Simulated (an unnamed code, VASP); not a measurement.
**Cross-check of P4S3 (Pnma) between VASP and the unnamed code**

One calculation is typed for both programs; each brings its own data sets. How far apart do they land? Of the first pair: The structure shown is the start of the unnamed-code relaxation below; VASP solves that cell, so the two are compared at the walk's first step.

Program: the unnamed code. Level of theory: plane waves, with VASP 6.6.1 beside it; PBE. Results are calculated unless marked as measured.

## Step 1: Starting point

It takes space group Pnma (No. 62, orthorhombic). The conventional cell has a = 11.111 Å, b = 9.933 Å, c = 6.828 Å, α = 90.00°, β = 90.00°, γ = 90.00°. Nearest to P lie 1 S at 2.09 Å and 2 P at 2.23 to 2.24 Å. Nearest to P lie 3 S at 2.10 to 2.11 Å. Nearest to P lie 1 S at 2.09 Å and 2 P at 2.23 Å. Nearest to S lie 2 P at 2.09 to 2.11 Å. Nearest to S lie 2 P at 2.09 to 2.10 Å. Farther neighbours and most contacts between anions are not listed.

## Step 2: unnamed code: relaxation, PBE

The unnamed code runs on its default PAW (the set named soft_2) files.

The two programs are compared at the cell with which this relaxation starts, whose forces are those of its first step.

Contents of input.yaml:

```yaml
crystal:
  lattice:
    - [11.1108182, 0.0, 0.0]
    - [0.0, 9.9330257, 0.0]
    - [0.0, 0.0, 6.8275694]
  atoms:
    - { symbol: P, position: [0.92240825, 0.86277997, 0.75678157] }
    - { symbol: P, position: [0.57759175, 0.13722003, 0.25678157] }
    - { symbol: P, position: [0.07759175, 0.36277997, 0.24321843] }
    - { symbol: P, position: [0.42240825, 0.63722003, 0.74321843] }
    - { symbol: P, position: [0.69130028, 0.25, 0.84508338] }
    - { symbol: P, position: [0.80869972, 0.75, 0.34508338] }
    - { symbol: P, position: [0.30869972, 0.75, 0.15491662] }
    - { symbol: P, position: [0.19130028, 0.25, 0.65491662] }
    - { symbol: P, position: [0.43724982, 0.25, 0.08975556] }
    - { symbol: P, position: [0.06275018, 0.75, 0.58975556] }
    - { symbol: P, position: [0.56275018, 0.75, 0.91024444] }
    - { symbol: P, position: [0.93724982, 0.25, 0.41024444] }
    - { symbol: P, position: [0.07759175, 0.13722003, 0.24321843] }
    - { symbol: P, position: [0.42240825, 0.86277997, 0.74321843] }
    - { symbol: P, position: [0.57759175, 0.36277997, 0.25678157] }
    - { symbol: P, position: [0.92240825, 0.63722003, 0.75678157] }
    - { symbol: S, position: [0.29411071, 0.91165039, 0.9564055] }
    - { symbol: S, position: [0.20588929, 0.41165039, 0.4564055] }
    - { symbol: S, position: [0.70588929, 0.08834961, 0.0435945] }
    - { symbol: S, position: [0.79411071, 0.91165039, 0.5435945] }
    - { symbol: S, position: [0.20588929, 0.08834961, 0.4564055] }
    - { symbol: S, position: [0.29411071, 0.58834961, 0.9564055] }
    - { symbol: S, position: [0.79411071, 0.58834961, 0.5435945] }
    - { symbol: S, position: [0.70588929, 0.41165039, 0.0435945] }
    - { symbol: S, position: [0.00390416, 0.25, 0.69720065] }
    - { symbol: S, position: [0.49609584, 0.75, 0.19720065] }
    - { symbol: S, position: [0.99609584, 0.75, 0.30279935] }
    - { symbol: S, position: [0.50390416, 0.25, 0.80279935] }
basis:
  ecutwfc: 420
  xc_grid: 2
hamiltonian:
  xc: pbe
kpoints:
  mp_grid: { grid: [3, 3, 4] }
scf:
  occupations: { method: fermi_dirac, width: 0.01 }
  max_iter: 150
output:
  forces: true
  stress: true
relax:
  f_tol: 0.01
  max_steps: 60
  cell: {}
checkpoint:
  write: "../pbe.run"
  compress: false
  write_wavefunctions: false
  write_every: 100000
```

Launch:

```
dft run input.yaml --threads 4 --pin off --max-ram 5652MiB --backend cpu --events-out ev --progress --plain --runs-dir out
```

Numbers of over 12 decimals in the logs are rounded to 6 here.

Output:

```text
Engine: dft, aarch64-unknown-linux-gnu
Pseudopotentials: kind: paw
Pseudopotential: P, paw, valence charge 5, recommended cutoff 420 eV (normal), P.paw
Pseudopotential: S, paw, valence charge 6, recommended cutoff 420 eV (normal), S.paw
Functional definition: PBE
  parameter kappa = 0.804
  parameter beta = 0.066725
  exchange = pbe_x(kappa = kappa, mu = beta*pi^2/3)
  correlation = pbe_c(beta = beta)
Crystal: 28 atoms, lattice volume = 753.518 Å³
Basis set: ecut = 420 eV, 14731 PW (Γ), exchange–correlation on 150×144×96 points (8 copies of the dense FFT grid, shifted against one another)
Bands: 104, of which v1, the nominal top of the filled ones, is band 76 counted from 1 (75 counted from 0)
Symmetry: 8 space group operations
Space group: Pnma (ITA 62), of the structure as read, at distance tolerance 9.1e-5 Å
k-points: 12 of 36
Non-local potential: P, projectors of the file, l = 0: 2, l = 1: 2, l = 2: 2
Non-local potential: S, projectors of the file, l = 0: 2, l = 1: 2, l = 2: 2
PAW form: soft (Blöchl's): semilocal exchange-correlation on the pseudo side does not see the compensation charge
PAW one-centre angular grid: P, 110 points (default); XC on 64 Gauss nodes
PAW one-centre angular grid: S, 110 points (default); XC on 64 Gauss nodes
Initial density: superposition of atomic densities (neutral atoms: chi_scale 0, normalization atom), corrected by the library's trained network
Initial wavefunctions: pseudopotential atomic-orbital guess
Functional: x = pbe(κ = 0.804, μ = 0.219515), c = pbe(β = 0.066725)
SCF iter   1: F=—  HF=-22919.826376 eV  |F-HF|=—  |Δ(HF+E_count)|=         —  Δρ=4.65e-3  dr2=2.55e-1  ethr=1.77e-3  ⟨swp⟩=8.1  Hψ=6757  notcnv=0  defer=16
preconditioner: auto → Resta (q_TF=auto, 2.089 Å⁻¹)  ε∞=4.1  [insulator: Δε(μ)=2.710 eV  Ē_g=9.511 eV  σ=0.010 eV  W_gap=1.00  n_scr=116 (ndim 8)  ℏωp=16.7 eV  f_vac=0.043  D(μ)=0.00/eV (n_scr^D=0)  ε∞_Penn≈4.1]
SCF iter   2: F=—  HF=-22919.754671 eV  |F-HF|=—  |Δ(HF+E_count)|=   7.17e-2  Δρ=1.98e-3  dr2=4.03e-2  ethr=1.67e-4  ⟨swp⟩=2.9  Hψ=2017  notcnv=0  defer=288
SCF iter   3: F=—  HF=-22919.754544 eV  |F-HF|=—  |Δ(HF+E_count)|=   1.27e-4  Δρ=5.45e-4  dr2=2.36e-3  ethr=2.65e-5  ⟨swp⟩=2.3  Hψ=1769  notcnv=0  defer=288
SCF iter   4: F=—  HF=-22919.756505 eV  |F-HF|=—  |Δ(HF+E_count)|=   1.96e-3  Δρ=1.39e-4  dr2=2.79e-4  ethr=1.55e-6  ⟨swp⟩=2.7  Hψ=2219  notcnv=0  defer=288
SCF iter   5: F=—  HF=-22919.756751 eV  |F-HF|=—  |Δ(HF+E_count)|=   2.46e-4  Δρ=4.08e-5  dr2=1.53e-5  ethr=1.83e-7  ⟨swp⟩=2.0  Hψ=1712  notcnv=0  defer=288
SCF iter   6: F=—  HF=-22919.756757 eV  |F-HF|=—  |Δ(HF+E_count)|=   5.90e-6  Δρ=9.33e-6  dr2=1.20e-6  ethr=1.01e-8  ⟨swp⟩=2.3  Hψ=1909  notcnv=0  defer=288
SCF iter   7: F=—  HF=-22919.756759 eV  |F-HF|=—  |Δ(HF+E_count)|=   1.77e-6  Δρ=3.15e-6  dr2=1.52e-7  ethr=7.91e-10  ⟨swp⟩=3.3  Hψ=2311  notcnv=0  defer=288
SCF iter   8: F=-22919.756759 eV  HF=-22919.756759 eV  |F-HF|=6.27e-9  |Δ(HF+E_count)|=   9.38e-8  Δρ=1.25e-6  dr2=2.55e-8  ethr=6.58e-11  ⟨swp⟩=5.0  Hψ=4395  notcnv=0
SCF 1 converged in 8 iterations: F = -22919.756759 eV  dr2 = 2.55e-8
  greatest PAW one-centre occupation: 0.869 electrons in one spin orbital (limit 2), on the S atom at site 23 (counted from 0), in its partial waves of l = 0
relax step   1: F+E_penalty+E_count = -22919.75675895 eV  Δ(F+E_penalty+E_count) = +0.000e0 eV  max|allowed force component| = 3.801e-1 eV/Å  Δτ_max = 0.0000 Å  P = +1.900 GPa  Ω = 753.518 Å³  (8 SCF iters, dr2 threshold 1.00e-7 eV, accepted)
[...]
relax step  20: F+E_penalty+E_count = -22920.13920211 eV  Δ(F+E_penalty+E_count) = -8.143e-5 eV  max|allowed force component| = 4.921e-3 eV/Å  Δτ_max = 0.0118 Å  P = +0.010 GPa  Ω = 970.340 Å³  energy of the carried Pulay correction = -6.110e-3 eV  (8 SCF iters, accepted)
[...]
relax step  21: F+E_penalty+E_count = -22920.14640281 eV  Δ(F+E_penalty+E_count) = -7.201e-3 eV  max|allowed force component| = 4.469e-3 eV/Å  Δτ_max = 0.0000 Å  P = +0.014 GPa  Ω = 970.340 Å³  stress off target by 3.17e-2 GPa  SCF on the basis re-selected at this cell (its energy is not comparable with the rows above)  (5 SCF iters)
basis re-selected at this cell: Δ(F+E_penalty+E_count) = -7.201e-3 eV, ΔP = +0.004 GPa vs the last step (what re-selecting the basis moved, of the pressure what is left beyond the Pulay correction that the steps carried, after the strain that the cell walked since its last selection, with what the two solves' SCF thresholds leave and, on support functions, any second-order correction that the steps lacked; it is no measure of the basis error at this ecutwfc). The dense FFT grid was sized anew with the basis: this SCF ran on 80×75×50 points, the steps before it on 80×72×50, so part of this shift can come from that change (see relax.cell in the input reference). [rest of the remark cut]
SCF converged after 5 iterations
Free energy (F): -22920.146403 eV
Harris-Foulkes:  -22920.146403 eV  (|F-HF|=1.20e-10)
Internal energy: -22920.146403 eV  (E = F + TS)
E sigma→0 (E₀):  -22920.146403 eV
Fermi energy:    1.692639 eV
--- Per-component energies (eV) ---
  E_band       = -745.418128
  E_kinetic    = 2381.569694
  E_local      = -6475.853901  (includes V_loc(G=0)·N_el)
  E_nonlocal   = 887.372225
  E_hartree    = 2318.908737
  E_xc         = -2131.432164
  E_vxc        = -1996.102952  (∫ρ·V_xc dr)
  E_paw        = -16312.667132  (= ΣΔE_a)
  E_vpaw       = -180.220609  (= ΣTr[D̂ρ^β])
  E_aug_tail   = 0.000073  (compensation charges beyond the density's cutoff)
  E_ewald      = -3588.043935
  E_smearing   = -0.000000  (= −TS)
  E_closure    = -0.000000  (closes the sum)
  Σ components = -22920.146403   (vs F -22920.146403, Δ=0.00e0)
--- Forces (eV/Å), atoms counted from 1 ---
  atom   1  P     -0.00153711     0.00446870    -0.00056558
  atom   2  P      0.00153711    -0.00446870    -0.00056558
  atom   3  P      0.00153711     0.00446870     0.00056558
  atom   4  P     -0.00153711    -0.00446870     0.00056558
  atom   5  P      0.00005326    -0.00000000    -0.00150849
  atom   6  P     -0.00005326     0.00000000    -0.00150849
  atom   7  P     -0.00005326     0.00000000     0.00150849
  atom   8  P      0.00005326    -0.00000000     0.00150849
  atom   9  P      0.00031745     0.00000000    -0.00051842
  atom  10  P     -0.00031745     0.00000000    -0.00051842
  atom  11  P     -0.00031745    -0.00000000     0.00051842
  atom  12  P      0.00031745    -0.00000000     0.00051842
  atom  13  P      0.00153711    -0.00446870     0.00056558
  atom  14  P     -0.00153711     0.00446870     0.00056558
  atom  15  P      0.00153711     0.00446870    -0.00056558
  atom  16  P     -0.00153711    -0.00446870    -0.00056558
  atom  17  S      0.00017230     0.00105282    -0.00146176
  atom  18  S     -0.00017230     0.00105282    -0.00146176
  atom  19  S     -0.00017230    -0.00105282     0.00146176
  atom  20  S      0.00017230     0.00105282     0.00146176
  atom  21  S     -0.00017230    -0.00105282    -0.00146176
  atom  22  S      0.00017230    -0.00105282    -0.00146176
  atom  23  S      0.00017230    -0.00105282     0.00146176
  atom  24  S     -0.00017230     0.00105282     0.00146176
  atom  25  S     -0.00277665     0.00000000     0.00047472
  atom  26  S      0.00277665     0.00000000     0.00047472
  atom  27  S      0.00277665    -0.00000000    -0.00047472
  atom  28  S     -0.00277665    -0.00000000    -0.00047472
  max |Σ_I F_I| component: 2.16e-18 eV/Å
--- Stress (GPa, compression-positive) ---
        0.005034       0.000000       0.000000
        0.000000       0.031675      -0.000000
        0.000000      -0.000000       0.004856
  P = ⅓ Tr σ = 0.0139 GPa (0.139 kbar)
--- Relaxed structure (19 steps of the walk, 15 accepted, 2 SCFs on fresh bases) ---
  F+E_penalty+E_count = -22920.14640281 eV   max|allowed force component| = 4.469e-3 eV/Å   (the final SCF, on the basis selected at the relaxed cell)
  cell:  # Å, volume = 970.3398 Å³
    - [11.798900, 0, 0]
    - [0, 11.008258, 0]
    - [0, 0, 7.470741]
  atoms:
    - { symbol: P, position: [0.936907, 0.852731, 0.734512] }
    - { symbol: P, position: [0.563093, 0.147269, 0.234512] }
    - { symbol: P, position: [0.063093, 0.352731, 0.265488] }
    - { symbol: P, position: [0.436907, 0.647269, 0.765488] }
    - { symbol: P, position: [0.664538, 0.250000, 0.850302] }
    - { symbol: P, position: [0.835462, 0.750000, 0.350302] }
    - { symbol: P, position: [0.335462, 0.750000, 0.149698] }
    - { symbol: P, position: [0.164538, 0.250000, 0.649698] }
    - { symbol: P, position: [0.426764, 0.250000, 0.085849] }
    - { symbol: P, position: [0.073236, 0.750000, 0.585849] }
    - { symbol: P, position: [0.573236, 0.750000, 0.914151] }
    - { symbol: P, position: [0.926764, 0.250000, 0.414151] }
    - { symbol: P, position: [0.063093, 0.147269, 0.265488] }
    - { symbol: P, position: [0.436907, 0.852731, 0.765488] }
    - { symbol: P, position: [0.563093, 0.352731, 0.234512] }
    - { symbol: P, position: [0.936907, 0.647269, 0.734512] }
    - { symbol: S, position: [0.319099, 0.897083, 0.967316] }
    - { symbol: S, position: [0.180901, 0.397083, 0.467316] }
    - { symbol: S, position: [0.680901, 0.102917, 0.032684] }
    - { symbol: S, position: [0.819099, 0.897083, 0.532684] }
    - { symbol: S, position: [0.180901, 0.102917, 0.467316] }
    - { symbol: S, position: [0.319099, 0.602917, 0.967316] }
    - { symbol: S, position: [0.819099, 0.602917, 0.532684] }
    - { symbol: S, position: [0.680901, 0.397083, 0.032684] }
    - { symbol: S, position: [-0.014440, 0.250000, 0.680637] }
    - { symbol: S, position: [0.514440, 0.750000, 0.180637] }
    - { symbol: S, position: [1.014440, 0.750000, 0.319363] }
    - { symbol: S, position: [0.485560, 0.250000, 0.819363] }
```

It took 7.4 min on 4 threads of Arm Neoverse V2, shared host.

Reading the cycles: dr2 is the Hartree energy of the density residual (eV), the measure of convergence; HF is the Harris–Foulkes estimate of the energy, which meets the free energy F at convergence.

[end of part 1 of 3]

[Lines on the potential files, build, host, timing and source positions are cut from VASP's logs without a mark.]

[Logs are printed without paths, hosts, clocks, repeated set-up lines and the standing remarks that a program may print on its own settings, such as how far it seeks lower states.]

[Hosts, paths, dates, database ids (printed as entryN), source tags and the programs' standing remarks are cut or masked in the printed files.]

[VASP runs that did not converge can be left out without a line of their own.]
